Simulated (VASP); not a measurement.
# Band-edge properties of CaC2, part 10 of 11

Wanted: where the band edges of CaC2 lie, how heavy the carriers are and how strain moves the gap. The start is a computed cell from the Materials Project.

VASP 6.6.1, plane waves and PAW; the level of theory is named at each step.

So far, least gap on mesh and path (eV): step 3 (bands on a dense mesh) 1.14; step 10 (bands of the strained cell, strain hydrostatic -0.5 %) 1.09; step 12 (bands of the strained cell, strain hydrostatic 0.5 %) 1.19; step 14 (bands of the strained cell, strain along x -0.5 %) 1.12; step 20 (bands of the strained cell) 1.17.

### Step 24. Bands of the strained cell

Level of this step: PBEsol; plane waves and PAW (Ca_sv, C) (VASP).

File INCAR:

```
SYSTEM = CaC2
PREC = Accurate
ENCUT = 520
EDIFF = 1E-06
NELM = 100
ISMEAR = 0
SIGMA = 0.02
LREAL = .FALSE.
ALGO = Normal
GGA = PS
NBANDS = 22
LORBIT = 11
LWAVE = .FALSE.
LCHARG = .FALSE.
KPAR = 4
ISIF = 2
```

File POSCAR:

```
CaC2
1.0
   -1.9342990000      1.9342990000      3.2181215550
    1.9342990000     -1.9342990000      3.2181215550
    1.9342990000      1.9342990000     -3.2181215550
Ca C
1 2
Direct
    0.0000000000      0.0000000000      0.0000000000
    0.5982088287      0.5982088287      0.0000000000
    0.4017911713      0.4017911713      0.0000000000
```

File KPOINTS:

```
Automatic mesh
0
Gamma
10 10 10
0 0 0
```

File KPOINTS_OPT:

```
Line mode
16
Line-mode
Reciprocal
  0.00000000   0.00000000   0.00000000 GAMMA
  0.50000000  -0.50000000   0.00000000 X

  0.50000000  -0.50000000   0.00000000 X
  0.50000000  -0.50000000   0.18063934 Y

  0.50000000  -0.50000000   0.18063934 Y
  0.34031967  -0.34031967   0.34031967 S

  0.34031967  -0.34031967   0.34031967 S
  0.00000000   0.00000000   0.00000000 GAMMA

  0.00000000   0.00000000   0.00000000 GAMMA
  0.50000000   0.50000000  -0.50000000 Z

  0.50000000   0.50000000  -0.50000000 Z
  0.65968033   0.34031967  -0.34031967 S1

  0.65968033   0.34031967  -0.34031967 S1
  0.50000000   0.00000000   0.00000000 N

  0.50000000   0.00000000   0.00000000 N
  0.75000000  -0.25000000  -0.25000000 P

  0.75000000  -0.25000000  -0.25000000 P
  0.81936066   0.18063934  -0.50000000 Y1

  0.81936066   0.18063934  -0.50000000 Y1
  0.50000000   0.50000000  -0.50000000 Z

  0.50000000  -0.50000000   0.00000000 X
  0.75000000  -0.25000000  -0.25000000 P
```

Potentials, in the order of the species: Ca_sv and C (PBE family, release 64).

Command:

```console
> mpirun -np 4 vasp_std
```

The program printed:

```text
[... set-up lines as in an earlier step ...]
 entering main loop
       N       E                     dE             d eps       ncg     rms          rms(c)
DAV:   1     0.116623620659E+03    0.11662E+03   -0.84643E+03  4496   0.776E+02
DAV:   2    -0.175233698071E+02   -0.13415E+03   -0.12652E+03  5204   0.218E+02
DAV:   3    -0.233544689947E+02   -0.58311E+01   -0.57722E+01  5568   0.434E+01
DAV:   4    -0.235657073355E+02   -0.21124E+00   -0.21105E+00  6252   0.705E+00
[...]
DAV:  11    -0.211553671768E+02   -0.11639E-03   -0.33024E-04  5064   0.984E-02    0.364E-02
DAV:  12    -0.211553349647E+02    0.32212E-04   -0.62501E-05  5046   0.417E-02    0.748E-03
DAV:  13    -0.211553355335E+02   -0.56878E-06   -0.45577E-06  5148   0.117E-02
   1 F= -.21155336E+02 E0= -.21155336E+02  d E =-.937197E-48
 Start KPOINTS_OPT (optional k-point list driver)
k-point batch [1-102\176]
       N       E                     dE             ncg
DAV:   1    -0.808590137813E+04   -0.57088E+05     4488
DAV:   2    -0.212741042280E+05   -0.13188E+05     5288
DAV:   3    -0.218055484143E+05   -0.53144E+03     5536
DAV:   4    -0.218239727753E+05   -0.18424E+02     6414
DAV:   5    -0.218240703094E+05   -0.97534E-01     5556
DAV:   6    -0.218240719992E+05   -0.16898E-02     6190
DAV:   7    -0.218240720355E+05   -0.36313E-04     4842
DAV:   8    -0.218240720368E+05   -0.12906E-05     3596
DAV:   9    -0.218240720369E+05   -0.10482E-06     3306
k-point batch [103-176\176]
       N       E                     dE             ncg
DAV:   1     0.103360362762E+05   -0.53481E+05     3256
DAV:   2     0.938246489606E+03   -0.93978E+04     3858
DAV:   3     0.557784794052E+03   -0.38046E+03     3998
DAV:   4     0.543942927936E+03   -0.13842E+02     4478
DAV:   5     0.543894397612E+03   -0.48530E-01     3948
DAV:   6     0.543893598656E+03   -0.79896E-03     4316
DAV:   7     0.543893585507E+03   -0.13149E-04     3468
DAV:   8     0.543893585068E+03   -0.43937E-06     2500
```

Elapsed: 55 s, on 4 MPI ranks of AMD EPYC 7R43, shared host; peak memory 1 GiB; 3.6 min of CPU time.

Parts of OUTCAR (step 24):

```text
  Total       -0.4940804     -0.4940804     -1.0361525      0.0000000     -0.0000000      0.0000000
  in kB      -16.4360914    -16.4360914    -34.4686760      0.0000000     -0.0000000      0.0000000
  external PRESSURE =     -22.4469529 kB  Pullay stress =       0.0000000 kB

 POSITION                                       TOTAL-FORCE (eV/Angst)
 -----------------------------------------------------------------------------------
      0.00000      0.00000      0.00000        -0.000000     -0.000000     -0.000000
      0.00000      0.00000      3.85022        -0.000000     -0.000000      0.000191
      0.00000      0.00000      2.58603         0.000000      0.000000     -0.000191
 -----------------------------------------------------------------------------------
    total drift:                               -0.000000     -0.000000      0.000000

  FREE ENERGIE OF THE ION-ELECTRON SYSTEM (eV)
  ---------------------------------------------------
  free  energy   TOTEN  =       -21.1553355335 eV

  energy  without entropy=      -21.1553355335  energy(sigma->0) =      -21.15533553

[... 2 parts as in an earlier step ...]

[... 1 further part left out ...]
[key lines of the parts left out:]
E-fermi :   1.6038
```

Electronic bands along the path, in eV, zero at the valence-band top; v1 is the highest filled band, c1 the lowest empty one:

```tsv
point	v4	v3	v2	v1	c1	c2	c3	c4
Γ	-2.72	-2.29	-0.99	-0.99	3.11	3.11	4.25	5.12
0.53 of the way	-3.04	-2.84	-1.43	-1.27	1.86	5.49	5.99	6.05
X	-3.10	-2.76	-1.62	-1.07	1.15	5.66	6.43	7.19
0.53 of the way	-3.33	-2.70	-1.88	-0.89	1.66	5.73	6.62	6.86
Y	-3.73	-2.54	-2.18	-0.65	2.73	5.90	6.09	6.64
0.53 of the way	-4.06	-2.67	-1.99	-0.46	4.20	5.20	6.28	6.79
S	-4.16	-2.78	-1.83	-0.41	4.87	5.34	6.06	6.75
0.53 of the way	-3.06	-2.92	-1.53	-1.21	3.33	3.84	5.58	6.57
Γ	-2.72	-2.29	-0.99	-0.99	3.11	3.11	4.25	5.12
0.53 of the way	-4.33	-1.41	-1.41	-0.29	3.57	4.84	4.84	5.73
Z	-4.59	-1.62	-1.62	0.00	3.14	5.78	6.25	6.58
0.53 of the way	-4.46	-2.10	-1.71	-0.13	3.73	6.43	6.46	6.61
S1	-4.16	-2.78	-1.83	-0.41	4.87	5.34	6.06	6.75
0.47 of the way	-4.16	-2.74	-1.85	-0.64	4.84	5.68	5.72	6.44
N	-4.32	-2.40	-1.84	-0.86	4.73	5.78	6.03	6.25
0.47 of the way	-4.02	-2.32	-2.11	-0.64	3.84	4.03	6.60	7.13
P	-3.53	-2.35	-2.35	-0.41	3.17	3.17	6.69	7.17
0.47 of the way	-3.52	-2.60	-1.97	-0.68	2.18	4.73	6.67	6.97
Y1	-3.73	-2.54	-2.18	-0.65	2.73	5.90	6.09	6.64
0.47 of the way	-4.34	-2.11	-2.05	-0.23	4.27	5.30	6.27	6.32
Z	-4.59	-1.62	-1.62	0.00	3.14	5.78	6.25	6.58
jump to X	-3.10	-2.76	-1.62	-1.07	1.15	5.66	6.43	7.19
0.47 of the way	-3.32	-2.67	-1.87	-0.75	1.69	4.87	6.51	7.19
P	-3.53	-2.35	-2.35	-0.41	3.17	3.17	6.69	7.17
```

Of the projections kept (Ca, C), the largest for each band there; the rest of the weight can lie on other orbitals:

```tsv
point	v4	v3	v2	v1	c1	c2	c3	c4
Γ	C 0.88	C 0.99	C 0.98	C 0.98	Ca 0.56	Ca 0.56	Ca 1.00	Ca 0.86
X	C 0.96	C 0.89	C 0.94	C 0.88	Ca 0.56	Ca 0.67	Ca 0.95	Ca 1.00
Y	C 0.92	C 0.89	C 0.89	C 0.88	C 0.55	Ca 0.67	Ca 0.91	Ca 0.95
S	C 0.91	C 0.88	C 0.89	C 0.87	Ca 0.90	C 0.80	Ca 0.59	Ca 0.87
Γ	C 0.88	C 0.99	C 0.98	C 0.98	Ca 0.56	Ca 0.56	Ca 1.00	Ca 0.86
Z	C 0.90	C 0.96	C 0.96	C 0.88	Ca 1.00	Ca 0.74	Ca 1.00	Ca 0.73
```

For the least gap on mesh and path, step 8 gave 1.14 eV; this run, with strain along z 0.5 %, gives 1.15 eV.

### Step 25. Deformation of the gap

This step: gap under strain, PBEsol; plane waves and PAW (VASP 6.6.1).

The slopes are differences of the gaps above.

No new run; the numbers come from the runs before.

Linear strain along the axis, or along all three; slopes differ where strain splits an edge or moves it to another point. Gap under strain:

```tsv
strain	gap at -0.5 % (eV)	gap unstrained (eV)	gap at +0.5 % (eV)	slope under compression (eV per unit strain)	slope under tension (eV per unit strain)
hydrostatic	1.093	1.144	1.195	10.3	10.1
along x	1.119	1.144	1.169	4.96	5.04
along y	1.119	1.144	1.169	4.96	5.04
along z	1.142	1.144	1.146	0.4	0.3
```

### Step 26. Orbitals for bands with HSE06

This step: PBE; plane waves and PAW (Ca_sv, C) (VASP 6.6.1).

The hybrid starts from PBE orbitals, which saves many expensive cycles.

File INCAR:

```
SYSTEM = CaC2
PREC = Accurate
ENCUT = 520
EDIFF = 1E-05
NELM = 100
ISMEAR = 0
SIGMA = 0.02
LREAL = .FALSE.
ALGO = Normal
GGA = PE
NBANDS = 15
LORBIT = 11
LWAVE = .TRUE.
LCHARG = .FALSE.
KPAR = 4
```

File POSCAR:

```
CaC2
1.0
   -1.9342990000      1.9342990000      3.2021110000
    1.9342990000     -1.9342990000      3.2021110000
    1.9342990000      1.9342990000     -3.2021110000
Ca C
1 2
Direct
    0.0000000000      0.0000000000      0.0000000000
    0.5986632771      0.5986632771      0.0000000000
    0.4013367229      0.4013367229      0.0000000000
```

File KPOINTS:

```
Automatic mesh
0
Gamma
6 6 6
0 0 0
```

Command:

```console
> mpirun -np 4 vasp_std
```

The program printed:

```text
[banner, memory and clock lines left out]
running    4 mpi-ranks, on    1 nodes
 distrk:  each k-point on    1 cores,    4 groups
 distr:  one band on    1 cores,    1 groups

 POSCAR found type information on POSCAR CaC
 POSCAR found :  2 types and       3 ions
 LDA part: xc-table for (Slater+PW92), standard interpolation
 POSCAR, INCAR and KPOINTS ok, starting setup
 FFT: planning ... GRIDC
 FFT: planning ... GRID_SOFT
 FFT: planning ... GRID
 WAVECAR not read
 entering main loop
       N       E                     dE             d eps       ncg     rms          rms(c)
DAV:   1     0.121692950592E+03    0.12169E+03   -0.89331E+03   900   0.113E+03
DAV:   2    -0.161057404505E+02   -0.13780E+03   -0.13213E+03  1096   0.282E+02
DAV:   3    -0.226046963358E+02   -0.64990E+01   -0.64706E+01  1249   0.605E+01
DAV:   4    -0.228899790692E+02   -0.28528E+00   -0.28516E+00  1484   0.103E+01
DAV:   5    -0.228913754713E+02   -0.13964E-02   -0.13963E-02  1239   0.786E-01    0.886E+00
DAV:   6    -0.204968255759E+02    0.23945E+01   -0.52322E+00  1061   0.122E+01    0.425E+00
DAV:   7    -0.203079982730E+02    0.18883E+00   -0.15384E+00  1391   0.640E+00    0.176E+00
DAV:   8    -0.203194478236E+02   -0.11450E-01   -0.24841E-01  1104   0.318E+00    0.487E-01
DAV:   9    -0.203110948367E+02    0.83530E-02   -0.39894E-02  1164   0.118E+00    0.139E-01
DAV:  10    -0.203118449227E+02   -0.75009E-03   -0.52006E-03  1331   0.453E-01    0.783E-02
DAV:  11    -0.203119596557E+02   -0.11473E-03   -0.29945E-04  1208   0.120E-01    0.478E-02
DAV:  12    -0.203119043191E+02    0.55337E-04   -0.24899E-04  1117   0.113E-01    0.683E-03
DAV:  13    -0.203119060133E+02   -0.16942E-05   -0.19592E-05   995   0.314E-02
   1 F= -.20311906E+02 E0= -.20311906E+02  d E =-.147444E-37
 writing wavefunctions
```

The job ended after 8.6 s (4 MPI ranks; peak memory 0.6 GiB; 32 s of CPU time).

Parts of OUTCAR (step 26):

```text
   k-points           NKPTS =     30   k-points in BZ     NKDIM =     30   number of bands    NBANDS=     15

   NELECT =      18.0000    total number of electrons

 E-fermi :   1.6589

 k-point     1 :       0.0000    0.0000    0.0000
  band No.  band energies     occupation
    ...
      5     -11.3513      2.00000
      6      -1.1585      2.00000
      7      -0.8326      2.00000
      8       0.5601      2.00000
      9       0.5601      2.00000
     10       4.6741      0.00000
     11       4.6741      0.00000
     12       5.8803      0.00000
     13       6.7098      0.00000
     14       7.4011      0.00000
    ...

  Total        0.2507543      0.2507543     -0.1025837      0.0000000      0.0000000      0.0000000
  in kB        8.3833058      8.3833058     -3.4296164      0.0000000      0.0000000      0.0000000
  external PRESSURE =       4.4456651 kB  Pullay stress =       0.0000000 kB

 POSITION                                       TOTAL-FORCE (eV/Angst)
 -----------------------------------------------------------------------------------
      0.00000      0.00000      0.00000         0.000000      0.000000     -0.000000
      0.00000      0.00000      3.83397        -0.000000     -0.000000     -0.117286
      0.00000      0.00000      2.57025        -0.000000     -0.000000      0.117286
 -----------------------------------------------------------------------------------
    total drift:                                0.000000      0.000000     -0.000000

  FREE ENERGIE OF THE ION-ELECTRON SYSTEM (eV)
  ---------------------------------------------------
  free  energy   TOTEN  =       -20.3119060133 eV

  energy  without entropy=      -20.3119060133  energy(sigma->0) =      -20.31190601

[... 6 parts as in an earlier step ...]

[... 10 further parts left out ...]
```

Numbers from this step:

| Item | Value |
| --- | --- |
| bands | 15 |
| irreducible k-points | 30 |
| free energy (TOTEN) | -20.31 eV |
| Fermi energy | 1.659 eV |
| pressure | 0.4446 GPa |
| valence top at k | 0.5, 0.5, 0.5 |
| least direct gap at k | 0.5, 0.5, 0 |
| gap on the k-mesh | 1.277 eV |
| least direct gap on the k-mesh | 2.318 eV |

Force by atom:

```tsv
atom	x (eV/Å)	y (eV/Å)	z (eV/Å)	size
Ca1	0.000	0.000	0.000	0.000
C2	0.000	0.000	-0.117	0.117
C3	0.000	0.000	0.117	0.117
```

At this level the gap is 1.28 eV on the k-mesh of the self-consistent run, which can miss the band edges.

(Continued in part 11 of 11.)

[Lines on the potential files, build, host, timing and source positions are cut from VASP's logs without a mark.]

[Logs are printed without paths, hosts, clocks, repeated set-up lines and the standing remarks that a program may print on its own settings, such as how far it seeks lower states.]

[Hosts, paths, dates, database ids (printed as entryN), source tags and the programs' standing remarks are cut or masked in the printed files.]

[In band tables of VASP the shares of atoms and orbitals are scaled to a sum of 1 inside the atoms' spheres.]
